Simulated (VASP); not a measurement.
# Li (Fm-3m) in VASP: a series of runs

Runs on Li. Level: PBEsol. Tasks: single point.

All numbers are computed with VASP 6.6.1; they aren't measurements. Logs are shortened: lines on timing, memory, paths and dates and some standing lists are left out, and cuts for length are marked.

## Step 1: The structure

It takes space group Fm-3m (No. 225, cubic). Conventional cell: a = 4.404 Å, b = 4.404 Å, c = 4.404 Å, α = 90.00°, β = 90.00°, γ = 90.00°. Li (site symmetry m-3m) has 12 Li at 3.11 Å as nearest neighbours.

This isn't the form of Li at room conditions, which is bcc.

## Step 2: Single point, PBEsol (volume scaled by 0.95)

The input, INCAR:

```
SYSTEM = Li
PREC     = Accurate       ! precision mode
ENCUT    = 520            ! plane-wave cutoff, eV
EDIFF    = 1E-6           ! SCF threshold, eV
ISMEAR   = -1             ! smearing method
SIGMA    = 0.08           ! smearing width, eV
LREAL    = .False.        ! projectors in reciprocal space
LASPH    = .True.         ! aspherical terms in the spheres
NELM     = 100            ! most SCF steps
ALGO     = Normal         ! electronic algorithm
ISIF     = 2              ! what is computed and relaxed
LWAVE    = .False.        ! write WAVECAR
LCHARG   = .False.        ! write CHGCAR
GGA      = PS             ! functional
NBANDS   = 8              ! bands
```

The input, KPOINTS:

```
regular mesh
0
Gamma
  13 13 13
  0 0 0
```

The input, POSCAR:

```
Li
1.0
    0.0000000000      2.1646707546      2.1646707546
    2.1646707546      0.0000000000      2.1646707546
    2.1646707546      2.1646707546      0.0000000000
Li
1
Direct
    0.0000000000      0.0000000000      0.0000000000
```

Potentials or basis: VASP PAW PBE potentials, release 64 (Li_sv).

The run is started by

```bash
> cat potpaw_PBE.64/Li_sv/POTCAR > POTCAR
> mpirun -np 1 vasp_std > vasp.out
```

OUTCAR:

```text
SYSTEM = Li
   PREC = Accurate
   ENCUT = 520
   EDIFF = 1E-6
   ISMEAR = -1
   LREAL = .False.
   LASPH = .True.
   NELM = 100
   ISIF = 2
   GGA = PS

 ion  position               nearest neighbor table
   1  0.000  0.000  0.000-

  LATTYP: Found a face centered cubic cell.
 ALAT       =     4.3293415092

  Lattice vectors:

 A1 = (   0.0000000000,   2.1646707546,   2.1646707546)
 A2 = (   2.1646707546,   0.0000000000,   2.1646707546)
 A3 = (   2.1646707546,   2.1646707546,   0.0000000000)

Analysis of symmetry for initial positions (statically):
=====================================================================
 Subroutine PRICEL returns:
 Original cell was already a primitive cell.

 Routine SETGRP: Setting up the symmetry group for a
 face centered cubic supercell.

 Subroutine GETGRP returns: Found 48 space group operations
 (whereof 48 operations were pure point group operations)
 out of a pool of 48 trial point group operations.

The static configuration has the point symmetry O_h .

Analysis of symmetry for dynamics (positions and initial velocities):
=====================================================================
 Subroutine PRICEL returns:
 Original cell was already a primitive cell.

 Routine SETGRP: Setting up the symmetry group for a
 face centered cubic supercell.

 Subroutine GETGRP returns: Found 48 space group operations
 (whereof 48 operations were pure point group operations)
 out of a pool of 48 trial point group operations.

The dynamic configuration has the point symmetry O_h .

 Subroutine INISYM returns: Found 48 space group operations
 (whereof 48 operations are pure point group operations),
 and found     1 'primitive' translations

----------------------------------------------------------------------------------------

                                     Primitive cell

  volume of cell :      20.2864

  direct lattice vectors                    reciprocal lattice vectors
     0.000000000  2.164670755  2.164670755    -0.230982009  0.230982009  0.230982009
     2.164670755  0.000000000  2.164670755     0.230982009 -0.230982009  0.230982009
     2.164670755  2.164670755  0.000000000     0.230982009  0.230982009 -0.230982009

  length of vectors
     3.061306739  3.061306739  3.061306739     0.400072575  0.400072575  0.400072575

  position of ions in fractional coordinates (direct lattice)
     0.000000000  0.000000000  0.000000000

  ion indices of the primitive-cell ions
[... 75 lines left out ...]
   LREAL  =      F    real-space projection
   EDIFFG = 0.1E-04   stopping-criterion for IOM
   NSW    =      0    number of steps for IOM
   IBRION =     -1    ionic relax: 0-MD 1-quasi-New 2-CG
   NFREE  =      0    steps in history (QN), initial steepest desc. (CG)
   ISIF   =      2    stress and relaxation
   ISYM   =      2    0-nonsym 1-usesym 2-fastsym
   POTIM  = 0.5000    time-step for ionic-motion
   TEBEG  =    0.0;   TEEND  =   0.0 temperature during run
   PSTRESS=    0.0 pullay stress
   NELECT =       3.0000    total number of electrons
   NUPDOWN=      -1.0000    fix difference up-down
   EMIN   =  10.00;   EMAX   =-10.00  energy-range for DOS
   EFERMI =   0.00;   METHOD = LEGACY
   ISMEAR =    -1;   SIGMA  =   0.08  broadening in eV -4-tet -1-fermi 0-gaus
   EFERMI_NEDOS =   21; number of points for ismear=-14 and -15
   IALGO  =     38    algorithm
   IMIX   =      4    mixing-type and parameters
     AMIX     =   0.40;   BMIX     =  1.00
     AMIX_MAG =   1.60;   BMIX_MAG =  1.00
  volume/ion in A,a.u.               =      20.29       136.90
  Fermi-wavevector in a.u.,A,eV,Ry     =   0.865725  1.635983 10.197297  0.749480
  Thomas-Fermi vector in A             =   1.984010
   LORBIT       =      0    0 simple, 1 ext, 2 COOP (PROOUT), +10 PAW based schemes
   GGA     = PS    functional components
   LHFCALC =     F    Hartree Fock is set to
   AEXX    =    0.0000 exact exchange contribution
   IVDW    =     0    specifies the selected vdW correction
   LEPSILON=     F    determine dielectric tensor
   LRPA    =     F    only Hartree local field effects (RPA)
 non-spin polarized calculation
  energy-cutoff  :      520.00
  volume of cell :       20.29
 maximum number of plane-waves:       557
   NGX = 11   NGY = 11   NGZ = 11

 number of electron       2.9999996 magnetization

 Free energy of the ion-electron system (eV)
  ---------------------------------------------------
  ext. energy  EPLUGINS =         0.00000000
  ---------------------------------------------------
  free energy    TOTEN  =        -1.97053414 eV

  energy without entropy =       -1.95808596  energy(sigma->0) =       -1.96431005

 E-fermi :   0.6464     XC(G=0):  -7.0156

 val. band max:        0.6211938244   @ k =  -0.2308   0.3077   0.0769
 cond. band min:       0.6723361690   @ k =  -0.3846   0.1538   0.0000
 fundamental gap:      0.0511423446
 Fermi energy:         0.6464286113

 k-point     1 :       0.0000    0.0000    0.0000
  band No.  band energies     occupation
      1     -45.2893      2.00000
      2      -2.9293      2.00000
      3      14.9904      0.00000
      4      14.9905      0.00000
      5      14.9905      0.00000
      6      18.8328      0.00000
      7      18.8329      0.00000
      8      18.8329      0.00000
[... 243 lines left out ...]
 k-point    24 :       0.4615    0.1538    0.0000
  band No.  band energies     occupation
      1     -45.2698      2.00000
      2       0.3636      1.94335
      3       4.7884      0.00000
      4      11.4958      0.00000
      5      11.5573      0.00000
      6      14.9264      0.00000
      7      20.2784      0.00000
      8      20.5667      0.00000

 [... further k-points ...]

------------------------ aborting loop because EDIFF is reached ----------------------------------------

  FORCE on cell =-STRESS in cart. coord.  units (eV):
  Direction    XX          YY          ZZ          XY          YZ          ZX
  --------------------------------------------------------------------------------------
  -------------------------------------------------------------------------------------
  Total       -0.0161878     -0.0161878     -0.0161878     -0.0000000     -0.0000000      0.0000000
  in kB       -1.2784730     -1.2784730     -1.2784730     -0.0000000     -0.0000000      0.0000000
  external PRESSURE =      -1.2784730 kB  Pullay stress =       0.0000000 kB

 VOLUME and BASIS-vectors are now :
 -----------------------------------------------------------------------------
  energy-cutoff  :      520.00
  volume of cell :       20.29
      direct lattice vectors                 reciprocal lattice vectors
     0.000000000  2.164670755  2.164670755    -0.230982009  0.230982009  0.230982009
     2.164670755  0.000000000  2.164670755     0.230982009 -0.230982009  0.230982009
     2.164670755  2.164670755  0.000000000     0.230982009  0.230982009 -0.230982009

 POSITION                                       TOTAL-FORCE (eV/Angst)
 -----------------------------------------------------------------------------------
      0.00000      0.00000      0.00000         0.000000      0.000000     -0.000000
 -----------------------------------------------------------------------------------
    total drift:                               -0.000000      0.000000     -0.000000

  FREE ENERGIE OF THE ION-ELECTRON SYSTEM (eV)
  ---------------------------------------------------
  free  energy   TOTEN  =        -1.9705341378 eV

  energy  without entropy=       -1.9580859624  energy(sigma->0) =       -1.96431005
```

Wall time 3.6 s (1 thread of Intel Xeon 6975P-C (Granite Rapids), shared host); peak memory 0.13 GiB.

What came out:

```
Free energy            : -1.9705 eV
Band gap on the k mesh : none (metal or under the smearing width)
```

Levels at points of the mesh, in eV from the Fermi level:
| k point | band 1 | band 2 | band 3 | band 4 | band 5 | band 6 | band 7 |
| --- | --- | --- | --- | --- | --- | --- | --- |
| (0.00, 0.00, 0.00) | -45.94 | -3.58 | 14.34 | 14.34 | 14.34 | 18.19 | 18.19 |

Caveat: the cutoff is under 1.25 times the usual one of these potentials, so pressure, stress and relaxed cells hold a basis-set (Pulay) error; the PAW data sets were made with another functional, which shifts forces and pressure a little.

## Step 3: Single point, PBEsol

The input, INCAR:

```
SYSTEM = Li
ALGO = Normal ; EDIFF = 1E-6
ENCUT = 520 ; GGA = PS
ISIF = 2 ; ISMEAR = -1
LASPH = .True. ; LCHARG = .True.
LELF = .True. ; LREAL = .False.
LVHAR = .True. ; LWAVE = .False.
NBANDS = 8 ; NELM = 80
PREC = Accurate ; SIGMA = 0.08
```

The input, KPOINTS:

```
k-points
0
Gamma
  13 13 13
  0 0 0
```

The input, POSCAR:

```
Li
1.0
    0.0000000000      2.2020000000      2.2020000000
    2.2020000000      0.0000000000      2.2020000000
    2.2020000000      2.2020000000      0.0000000000
Li
1
Direct
    0.0000000000      0.0000000000      0.0000000000
```

Potentials or basis: VASP PAW PBE potentials, release 64 (Li_sv).

The run is started by

```bash
> cat potpaw_PBE.64/Li_sv/POTCAR > POTCAR
> mpirun -np 1 vasp_std > vasp.out
```

Wall time 3.9 s (1 thread of Intel Xeon 6975P-C (Granite Rapids), shared host); peak memory 0.13 GiB.

Results (log left out):

```yaml
Free_energy: -1.9685 eV
Band_gap_on_the_k_mesh: none (metal or under the smearing width)
```

Levels at points of the mesh, in eV from the Fermi level:
| k point | band 1 | band 2 | band 3 | band 4 | band 5 | band 6 |
| --- | --- | --- | --- | --- | --- | --- |
| (0.00, 0.00, 0.00) | -46.02 | -3.51 | 13.84 | 13.84 | 13.84 | 17.60 |

Caveat: the cutoff is under 1.25 times the usual one of these potentials, so pressure, stress and relaxed cells hold a basis-set (Pulay) error; the PAW data sets were made with another functional, which shifts forces and pressure a little.

## Step 4: Single point, PBEsol (volume scaled by 0.975)

The input, INCAR:

```
PREC     = Accurate       # precision mode
ENCUT    = 520            # plane-wave cutoff, eV
EDIFF    = 1E-6           # SCF threshold, eV
ISMEAR   = -1             # smearing method
SIGMA    = 0.08           # smearing width, eV
LREAL    = False          # projectors in reciprocal space
LASPH    = True           # aspherical terms in the spheres
NELM     = 60             # most SCF steps
ALGO     = Normal         # electronic algorithm
ISIF     = 2              # what is computed and relaxed
LWAVE    = False          # write WAVECAR
LCHARG   = True           # write CHGCAR
GGA      = PS             # functional
LELF     = True           # ELF
LVHAR    = True         
NBANDS   = 8              # bands
```

The input, KPOINTS:

```
regular mesh
0
Gamma
  13 13 13
```

The input, POSCAR:

```
Li
1.0
    0.0000000000      2.1834949234      2.1834949234
    2.1834949234      0.0000000000      2.1834949234
    2.1834949234      2.1834949234      0.0000000000
Li
1
Direct
    0.0000000000      0.0000000000      0.0000000000
```

The run is started by

```bash
> cat potpaw_PBE.64/Li_sv/POTCAR > POTCAR
> mpirun -np 1 vasp_std > vasp.out
```

Wall time 4 s (1 thread of Intel Xeon 6975P-C (Granite Rapids), shared host); peak memory 0.13 GiB.

Results (log left out):

```
Free energy            : -1.9700 eV
Band gap on the k mesh : none (metal or under the smearing width)
```

Levels at points of the mesh, in eV from the Fermi level:
| k point | band 1 | band 2 | band 3 | band 4 | band 5 | band 6 | band 7 |
| --- | --- | --- | --- | --- | --- | --- | --- |
| (0.00, 0.00, 0.00) | -45.98 | -3.54 | 14.09 | 14.09 | 14.09 | 17.89 | 17.89 |

Caveat: the cutoff is under 1.25 times the usual one of these potentials, so pressure, stress and relaxed cells hold a basis-set (Pulay) error; the PAW data sets were made with another functional, which shifts forces and pressure a little.

## Step 5: Single point, PBEsol (volume scaled by 1.025)

The input, INCAR:

```
SYSTEM = Li
ALGO     = Normal         ! electronic algorithm
EDIFF    = 1E-6           ! SCF threshold, eV
ENCUT    = 520            ! plane-wave cutoff, eV
GGA      = PS             ! functional
ISIF     = 2              ! what is computed and relaxed
ISMEAR   = -1             ! smearing method
LASPH    = .TRUE.         ! aspherical terms in the spheres
LCHARG   = .FALSE.        ! write CHGCAR
LREAL    = .FALSE.        ! projectors in reciprocal space
LWAVE    = .FALSE.        ! write WAVECAR
NBANDS   = 8              ! bands
NELM     = 100            ! most SCF steps
PREC     = Accurate       ! precision mode
SIGMA    = 0.08           ! smearing width, eV
```

The input, KPOINTS:

```
k-points
0
G
  13 13 13
  0 0 0
```

The input, POSCAR:

```
Li
1.0
    0.0000000000      2.2201991724      2.2201991724
    2.2201991724      0.0000000000      2.2201991724
    2.2201991724      2.2201991724      0.0000000000
Li
1
Direct
    0.0000000000      0.0000000000      0.0000000000
```

The run is started by

```bash
> cat potpaw_PBE.64/Li_sv/POTCAR > POTCAR
> mpirun -np 1 vasp_std > vasp.out
```

Run time: 3.7 s. Hardware: 1 thread of Intel Xeon 6975P-C (Granite Rapids), shared host; peak memory 0.13 GiB.

Results (log left out):

* Free energy: -1.9659 eV
* Band gap on the k mesh: none (metal or under the smearing width)

Levels at points of the mesh, in eV from the Fermi level:
```tsv
k point	band 1	band 2	band 3	band 4	band 5	band 6	band 7
(0.00, 0.00, 0.00)	-46.07	-3.48	13.60	13.60	13.60	17.32	17.32
```

Caveat: the cutoff is under 1.25 times the usual one of these potentials, so pressure, stress and relaxed cells hold a basis-set (Pulay) error; the PAW data sets were made with another functional, which shifts forces and pressure a little.

## Step 6: Summary

```tsv
cell	gap on the mesh (eV)
volume scaled by 0.95	none
as given	none
volume scaled by 0.975	none
volume scaled by 1.025	none
```

Alike in all rows: task single point; level PBEsol; potentials or basis VASP PAW PBE potentials, release 64 (Li_sv); no spin polarisation; k mesh 13 × 13 × 13; cutoff (eV) 520; smearing fermi-dirac 0.08 eV.

Caveats: the cutoff is under 1.25 times the usual one of these potentials, so pressure, stress and relaxed cells hold a basis-set (Pulay) error; the PAW data sets were made with another functional, which shifts forces and pressure a little.

Total energies depend on the potentials used, so only differences within one code and one set of settings carry meaning.
